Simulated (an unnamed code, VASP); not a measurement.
## Cross-check of PIr2 between VASP and the unnamed code

One calculation is typed for both programs; each brings its own data sets. How far apart do they land? The cell is taken from a series of runs on this material, whose earlier steps may have relaxed, scaled, displaced or heated it; both programs get it as it stands.

Main program and level: unnamed code; plane waves, with VASP 6.6.1 beside it; PBEsol.

**1. The structure**

The structure is cubic, space group Fm-3m (No. 225). The conventional cell has a = 5.477 Å, b = 5.477 Å, c = 5.477 Å, α = 90.00°, β = 90.00°, γ = 90.00°. Nearest to P lie 8 Ir at 2.37 Å. Nearest to Ir lie 4 P at 2.37 Å. Farther neighbours are not listed.

Coordinates:

```cif
data_structure
_symmetry_space_group_name_H-M 'Fm-3m'
_symmetry_Int_Tables_number 225
_cell_length_a 5.4765
_cell_length_b 5.4765
_cell_length_c 5.4765
_cell_angle_alpha 90.000
_cell_angle_beta 90.000
_cell_angle_gamma 90.000
_cell_volume 164.25
loop_
_atom_site_label
_atom_site_type_symbol
_atom_site_symmetry_multiplicity
_atom_site_Wyckoff_symbol
_atom_site_fract_x
_atom_site_fract_y
_atom_site_fract_z
_atom_site_occupancy
P1 P 4 a 0.00000 0.00000 0.00000 1
Ir1 Ir 8 c 0.25000 0.75000 0.75000 1
```

**2. VASP: zone-centre phonons, PBEsol**

Second derivatives magnify differences that forces hide, and they need a tight electronic threshold.

Lines of VASP's logs that name or quote its potential files are left out.

Contents of INCAR:

```
SYSTEM = PIr2
PREC = Accurate
ENCUT = 500
EDIFF = 1E-08
NELM = 120
ISMEAR = 1
SIGMA = 0.2
LREAL = .FALSE.
ALGO = Normal
GGA = PS
NBANDS = 17
LASPH = .TRUE.
LORBIT = 11
LWAVE = .FALSE.
LCHARG = .FALSE.
ISIF = 2
IBRION = 8
GGA_COMPAT = .FALSE.
KPAR = 2
```

Contents of POSCAR:

```
PIr2
1.0
    0.0000000000      2.7382632870      2.7382632870
    2.7382632870      0.0000000000      2.7382632870
    2.7382632870      2.7382632870      0.0000000000
P Ir
1 2
Direct
    0.0000000000      0.0000000000      0.0000000000
    0.2500000000      0.2500000000      0.2500000000
    0.7500000000      0.7500000000      0.7500000000
```

Contents of KPOINTS:

```
Automatic mesh
0
Gamma
16 16 16
0 0 0
```

The projector-augmented-wave data sets are P and Ir (PBE family, release 64).

Run with:

```console
mpirun -np 2 vasp_std
```

Numbers of over 12 decimals in the logs are rounded to 6 here.

What it wrote:

```text
[banner, memory and clock lines left out]
running    2 mpi-ranks, on    1 nodes
 distrk:  each k-point on    1 cores,    2 groups
 distr:  one band on    1 cores,    1 groups

 POSCAR found type information on POSCAR P Ir
 POSCAR found :  2 types and       3 ions
|                                                                             |
|               ----> ADVICE to this user running VASP <----                  |
|                                                                             |
|     You enforced a specific xc type in the INCAR file but a different       |
|     [... a line on the potential file left out ...]
|     I HOPE YOU KNOW WHAT YOU ARE DOING!                                     |
|                                                                             |

 LDA part: xc-table for (Slater+PW92), standard interpolation
 POSCAR, INCAR and KPOINTS ok, starting setup
 FFT: planning ... GRIDC
 FFT: planning ... GRID_SOFT
 FFT: planning ... GRID
 WAVECAR not read
 entering main loop
       N       E                     dE             d eps       ncg     rms          rms(c)
DAV:   1     0.184738455070E+03    0.18474E+03   -0.10165E+04  4930   0.123E+03
DAV:   2    -0.177096755338E+02   -0.20245E+03   -0.19313E+03  4932   0.353E+02
DAV:   3    -0.276459367071E+02   -0.99363E+01   -0.97476E+01  6601   0.808E+01
DAV:   4    -0.278290836386E+02   -0.18315E+00   -0.18240E+00  6001   0.111E+01
DAV:   5    -0.278331833289E+02   -0.40997E-02   -0.40966E-02  7003   0.155E+00    0.273E+01
DAV:   6    -0.267915559365E+02    0.10416E+01   -0.30085E+00  7229   0.194E+01    0.105E+01
DAV:   7    -0.266917305301E+02    0.99825E-01   -0.99231E-02  5514   0.248E+00    0.509E+00
DAV:   8    -0.266629177823E+02    0.28813E-01   -0.32855E-02  6041   0.103E+00    0.699E-01
DAV:   9    -0.266625128900E+02    0.40489E-03   -0.27176E-03  5942   0.396E-01    0.387E-01
DAV:  10    -0.266623973824E+02    0.11551E-03   -0.38619E-04  6674   0.219E-01    0.763E-02
DAV:  11    -0.266623779718E+02    0.19411E-04   -0.38969E-05  6191   0.537E-02    0.306E-02
DAV:  12    -0.266623775374E+02    0.43441E-06   -0.40208E-06  6421   0.121E-02    0.280E-03
DAV:  13    -0.266623775132E+02    0.24200E-07   -0.20560E-07  6244   0.339E-03    0.191E-03
DAV:  14    -0.266623774865E+02    0.26702E-07   -0.15649E-08  5264   0.975E-04    0.116E-03
DAV:  15    -0.266623775373E+02   -0.50851E-07   -0.23334E-09  3340   0.624E-04    0.193E-04
DAV:  16    -0.266623775381E+02   -0.77307E-09   -0.56898E-10  2989   0.208E-04
   1 F= -.26662378E+02 E0= -.26663014E+02  d E =0.191011E-02
 Linear response reoptimize wavefunctions to high precision
DAV:   1    -0.266623775410E+02   -0.28699E-08   -0.94062E-11  3187   0.101E-04
DAV:   2    -0.266623775410E+02    0.90949E-11   -0.28017E-11  2826   0.515E-05
 Linear response DOF=           2
 Linear response progress:
  Degree of freedom:   1/  2
       N       E                     dE             d eps       ncg     rms          rms(c)
RMM:   1    -0.502400931488E-01   -0.50240E-01    0.11917E-01 30043   0.181E+00
RMM:   2    -0.487461601311E-01    0.14939E-02   -0.22799E-03 16354   0.610E-01    0.243E-01
RMM:   3    -0.490046443328E-01   -0.25848E-03   -0.55236E-04 19322   0.166E-01    0.128E-01
RMM:   4    -0.492130018950E-01   -0.20836E-03   -0.13368E-04 18905   0.707E-02    0.227E-02
RMM:   5    -0.491844088314E-01    0.28593E-04   -0.56581E-06 19635   0.181E-02    0.495E-03
RMM:   6    -0.491765793836E-01    0.78294E-05   -0.35526E-07 20212   0.409E-03    0.328E-03
RMM:   7    -0.491784419942E-01   -0.18626E-05   -0.30200E-08 19404   0.122E-03    0.402E-04
RMM:   8    -0.491786462807E-01   -0.20429E-06   -0.27509E-08 20355   0.411E-04    0.201E-04
RMM:   9    -0.491784592277E-01    0.18705E-06    0.10861E-08 20113   0.256E-04    0.177E-05
RMM:  10    -0.491784789879E-01   -0.19760E-07   -0.26787E-09 21353   0.199E-04    0.417E-06
RMM:  11    -0.491784693966E-01    0.95914E-08   -0.32847E-09 22008   0.185E-04    0.205E-06
 first order change of Fermi-energy  -0.49723E-04
 force on displaced ion       1 direction 1 : -14.162   0.000   0.000
 Linear response progress:
  Degree of freedom:   2/  2
       N       E                     dE             d eps       ncg     rms          rms(c)
RMM:   1    -0.205943660702E+00   -0.20594E+00   -0.21488E-01 38914   0.288E+00
RMM:   2    -0.195203214267E+00    0.10740E-01   -0.76034E-03 31193   0.865E-01    0.198E-01
RMM:   3    -0.195354081539E+00   -0.15087E-03   -0.71052E-04 34991   0.168E-01    0.120E-01
RMM:   4    -0.195725671233E+00   -0.37159E-03   -0.34294E-04 35086   0.121E-01    0.118E-02
RMM:   5    -0.195691855844E+00    0.33815E-04   -0.73416E-06 35840   0.264E-02    0.845E-03
RMM:   6    -0.195673036116E+00    0.18820E-04   -0.19689E-06 32341   0.113E-02    0.140E-03
RMM:   7    -0.195666488519E+00    0.65476E-05   -0.43053E-07 36028   0.422E-03    0.833E-04
RMM:   8    -0.195663836168E+00    0.26524E-05    0.98610E-08 34053   0.152E-03    0.473E-04
RMM:   9    -0.195662581250E+00    0.12549E-05    0.24741E-07 35929   0.123E-03    0.156E-04
RMM:  10    -0.195661912660E+00    0.66859E-06    0.23367E-07 35156   0.627E-04    0.473E-05
RMM:  11    -0.195661527112E+00    0.38555E-06    0.20217E-07 38647   0.384E-04    0.140E-05
RMM:  12    -0.195661479774E+00    0.47338E-07    0.18857E-07 38826   0.348E-04    0.452E-06
RMM:  13    -0.195661447284E+00    0.32490E-07    0.14841E-07 41145   0.333E-04    0.882E-07
RMM:  14    -0.195661448504E+00   -0.12197E-08    0.12782E-07 40850   0.330E-04    0.625E-07
RMM:  15    -0.195661449518E+00   -0.10138E-08    0.14347E-07 37912   0.328E-04    0.740E-08
 first order change of Fermi-energy   0.39592E-04
 force on displaced ion       2 direction 1 : -17.548   0.000   0.000
 Linear response finished
```

Parts of OUTCAR (step 2):

```text
ion  position               nearest neighbor table
   1  0.000  0.000  0.000-   3 2.37   3 2.37   3 2.37   2 2.37   2 2.37   2 2.37   3 2.37   2 2.37

  LATTYP: Found a face centered cubic cell.
 ALAT       =     5.4765265740

 Subroutine GETGRP returns: Found 48 space group operations
 (whereof 48 operations were pure point group operations)

The static configuration has the point symmetry O_h .

 Found    145 irreducible k-points:

   k-points           NKPTS =    145   k-points in BZ     NKDIM =    145   number of bands    NBANDS=     17

   dimension x,y,z NGX =    28 NGY =   28 NGZ =   28
   dimension x,y,z NGXF=    56 NGYF=   56 NGZF=   56

   ENCUT  =  500.0 eV  36.75 Ry    6.06 a.u.   7.06  7.06  7.06*2*pi/ulx,y,z

   NELECT =      23.0000    total number of electrons

 k-points in reciprocal lattice and weights: Automatic mesh
   0.00000000  0.00000000  0.00000000       0.000
   0.06250000  0.00000000  0.00000000       0.002
   0.12500000  0.00000000  0.00000000       0.002
   0.18750000  0.00000000  0.00000000       0.002
   0.25000000  0.00000000  0.00000000       0.002
   0.31250000  0.00000000  0.00000000       0.002
   0.37500000  0.00000000  0.00000000       0.002
   0.43750000  0.00000000  0.00000000       0.002
   0.50000000  0.00000000  0.00000000       0.001
[...]
-0.31250000  0.50000000  0.18750000       0.003
  -0.25000000  0.50000000  0.25000000       0.001

 average (electrostatic) potential at core
       1 -79.6287       2 -47.9591       3 -47.9591

  Total        2.9566457      2.9566457      2.9566457     -0.0000000     -0.0000000     -0.0000000
  in kB      115.3597393    115.3597393    115.3597393     -0.0000000     -0.0000000     -0.0000000
  external PRESSURE =     115.3597393 kB  Pullay stress =       0.0000000 kB

  energy-cutoff  :      500.00
  volume of cell :       41.06
      direct lattice vectors                 reciprocal lattice vectors
     0.000000000  2.738263287  2.738263287    -0.182597489  0.182597489  0.182597489
     2.738263287  0.000000000  2.738263287     0.182597489 -0.182597489  0.182597489
     2.738263287  2.738263287  0.000000000     0.182597489  0.182597489 -0.182597489

 POSITION                                       TOTAL-FORCE (eV/Angst)
 -----------------------------------------------------------------------------------
      0.00000      0.00000      0.00000        -0.000000     -0.000000     -0.000000
      1.36913      1.36913      1.36913        -0.000000     -0.000000      0.000000
      4.10739      4.10739      4.10739         0.000000      0.000000     -0.000000
 -----------------------------------------------------------------------------------
    total drift:                                0.000000      0.000000     -0.000000

 Eigenvectors and eigenvalues of the dynamical matrix
 ----------------------------------------------------

   1 f  =   10.988642 THz    69.043672 2PiTHz  366.541634 cm-1    45.445350 meV
             X         Y         Z           dx          dy          dz
      0.000000  0.000000  0.000000     0.844708   -0.460285    0.000000
      1.369132  1.369132  1.369132    -0.169597    0.092414    0.000000
      4.107395  4.107395  4.107395    -0.169597    0.092414    0.000000

   2 f  =   10.988642 THz    69.043672 2PiTHz  366.541634 cm-1    45.445350 meV
             X         Y         Z           dx          dy          dz
      0.000000  0.000000  0.000000     0.460285    0.844708    0.000000
      1.369132  1.369132  1.369132    -0.092414   -0.169597   -0.000000
      4.107395  4.107395  4.107395    -0.092414   -0.169597   -0.000000

   3 f  =   10.988642 THz    69.043672 2PiTHz  366.541634 cm-1    45.445350 meV
             X         Y         Z           dx          dy          dz
      0.000000  0.000000  0.000000     0.000000    0.000000   -0.961974
      1.369132  1.369132  1.369132    -0.000000   -0.000000    0.193141
      4.107395  4.107395  4.107395     0.000000    0.000000    0.193141

   4 f  =    5.967881 THz    37.497300 2PiTHz  199.067069 cm-1    24.681160 meV
             X         Y         Z           dx          dy          dz
      0.000000  0.000000  0.000000    -0.000000    0.000000    0.000000
      1.369132  1.369132  1.369132    -0.417706    0.570449    0.010503
      4.107395  4.107395  4.107395     0.417706   -0.570449   -0.010503

   5 f  =    5.967881 THz    37.497300 2PiTHz  199.067069 cm-1    24.681160 meV
             X         Y         Z           dx          dy          dz
      0.000000  0.000000  0.000000     0.000000    0.000000    0.000000
      1.369132  1.369132  1.369132    -0.041774   -0.043560    0.704526
      4.107395  4.107395  4.107395     0.041774    0.043560   -0.704526

   6 f  =    5.967881 THz    37.497300 2PiTHz  199.067069 cm-1    24.681160 meV
             X         Y         Z           dx          dy          dz
      0.000000  0.000000  0.000000    -0.000000   -0.000000    0.000000
      1.369132  1.369132  1.369132    -0.569014   -0.415561   -0.059433
      4.107395  4.107395  4.107395     0.569014    0.415561    0.059433

   7 f/i=    0.000938 THz     0.005892 2PiTHz    0.031277 cm-1     0.003878 meV
             X         Y         Z           dx          dy          dz
      0.000000  0.000000  0.000000    -0.042853    0.269732    0.003854
      1.369132  1.369132  1.369132    -0.106718    0.671726    0.009598
      4.107395  4.107395  4.107395    -0.106718    0.671726    0.009598

   8 f/i=    0.000938 THz     0.005892 2PiTHz    0.031277 cm-1     0.003878 meV
             X         Y         Z           dx          dy          dz
      0.000000  0.000000  0.000000    -0.030125   -0.000907   -0.271474
      1.369132  1.369132  1.369132    -0.075021   -0.002259   -0.676065
      4.107395  4.107395  4.107395    -0.075021   -0.002259   -0.676065

   9 f/i=    0.000938 THz     0.005892 2PiTHz    0.031277 cm-1     0.003878 meV
             X         Y         Z           dx          dy          dz
      0.000000  0.000000  0.000000    -0.268072   -0.043016    0.029891
      1.369132  1.369132  1.369132    -0.667593   -0.107125    0.074439
      4.107395  4.107395  4.107395    -0.667593   -0.107125    0.074439

 ELASTIC MODULI CONTR FROM IONIC RELAXATION (kBar)
 Direction    XX          YY          ZZ          XY          YZ          ZX
 --------------------------------------------------------------------------------
 XX           0.0000      0.0000      0.0000      0.0000      0.0000      0.0000
 YY           0.0000      0.0000      0.0000      0.0000      0.0000      0.0000
 ZZ           0.0000      0.0000      0.0000      0.0000      0.0000      0.0000
 XY           0.0000      0.0000      0.0000    -62.8922     -0.0000     -0.0000
 YZ           0.0000      0.0000      0.0000     -0.0000    -62.8922     -0.0000
 ZX           0.0000      0.0000      0.0000     -0.0000     -0.0000    -62.8922
 --------------------------------------------------------------------------------
```

(Continued in part 2 of 2.)

[Lines on the potential files, build, host, timing and source positions are cut from VASP's logs without a mark.]

[Logs are printed without paths, hosts, clocks, repeated set-up lines and the standing remarks that a program may print on its own settings, such as how far it seeks lower states.]

[Hosts, paths, dates, database ids (printed as entryN), source tags and the programs' standing remarks are cut or masked in the printed files.]

[VASP runs that did not converge can be left out without a line of their own.]
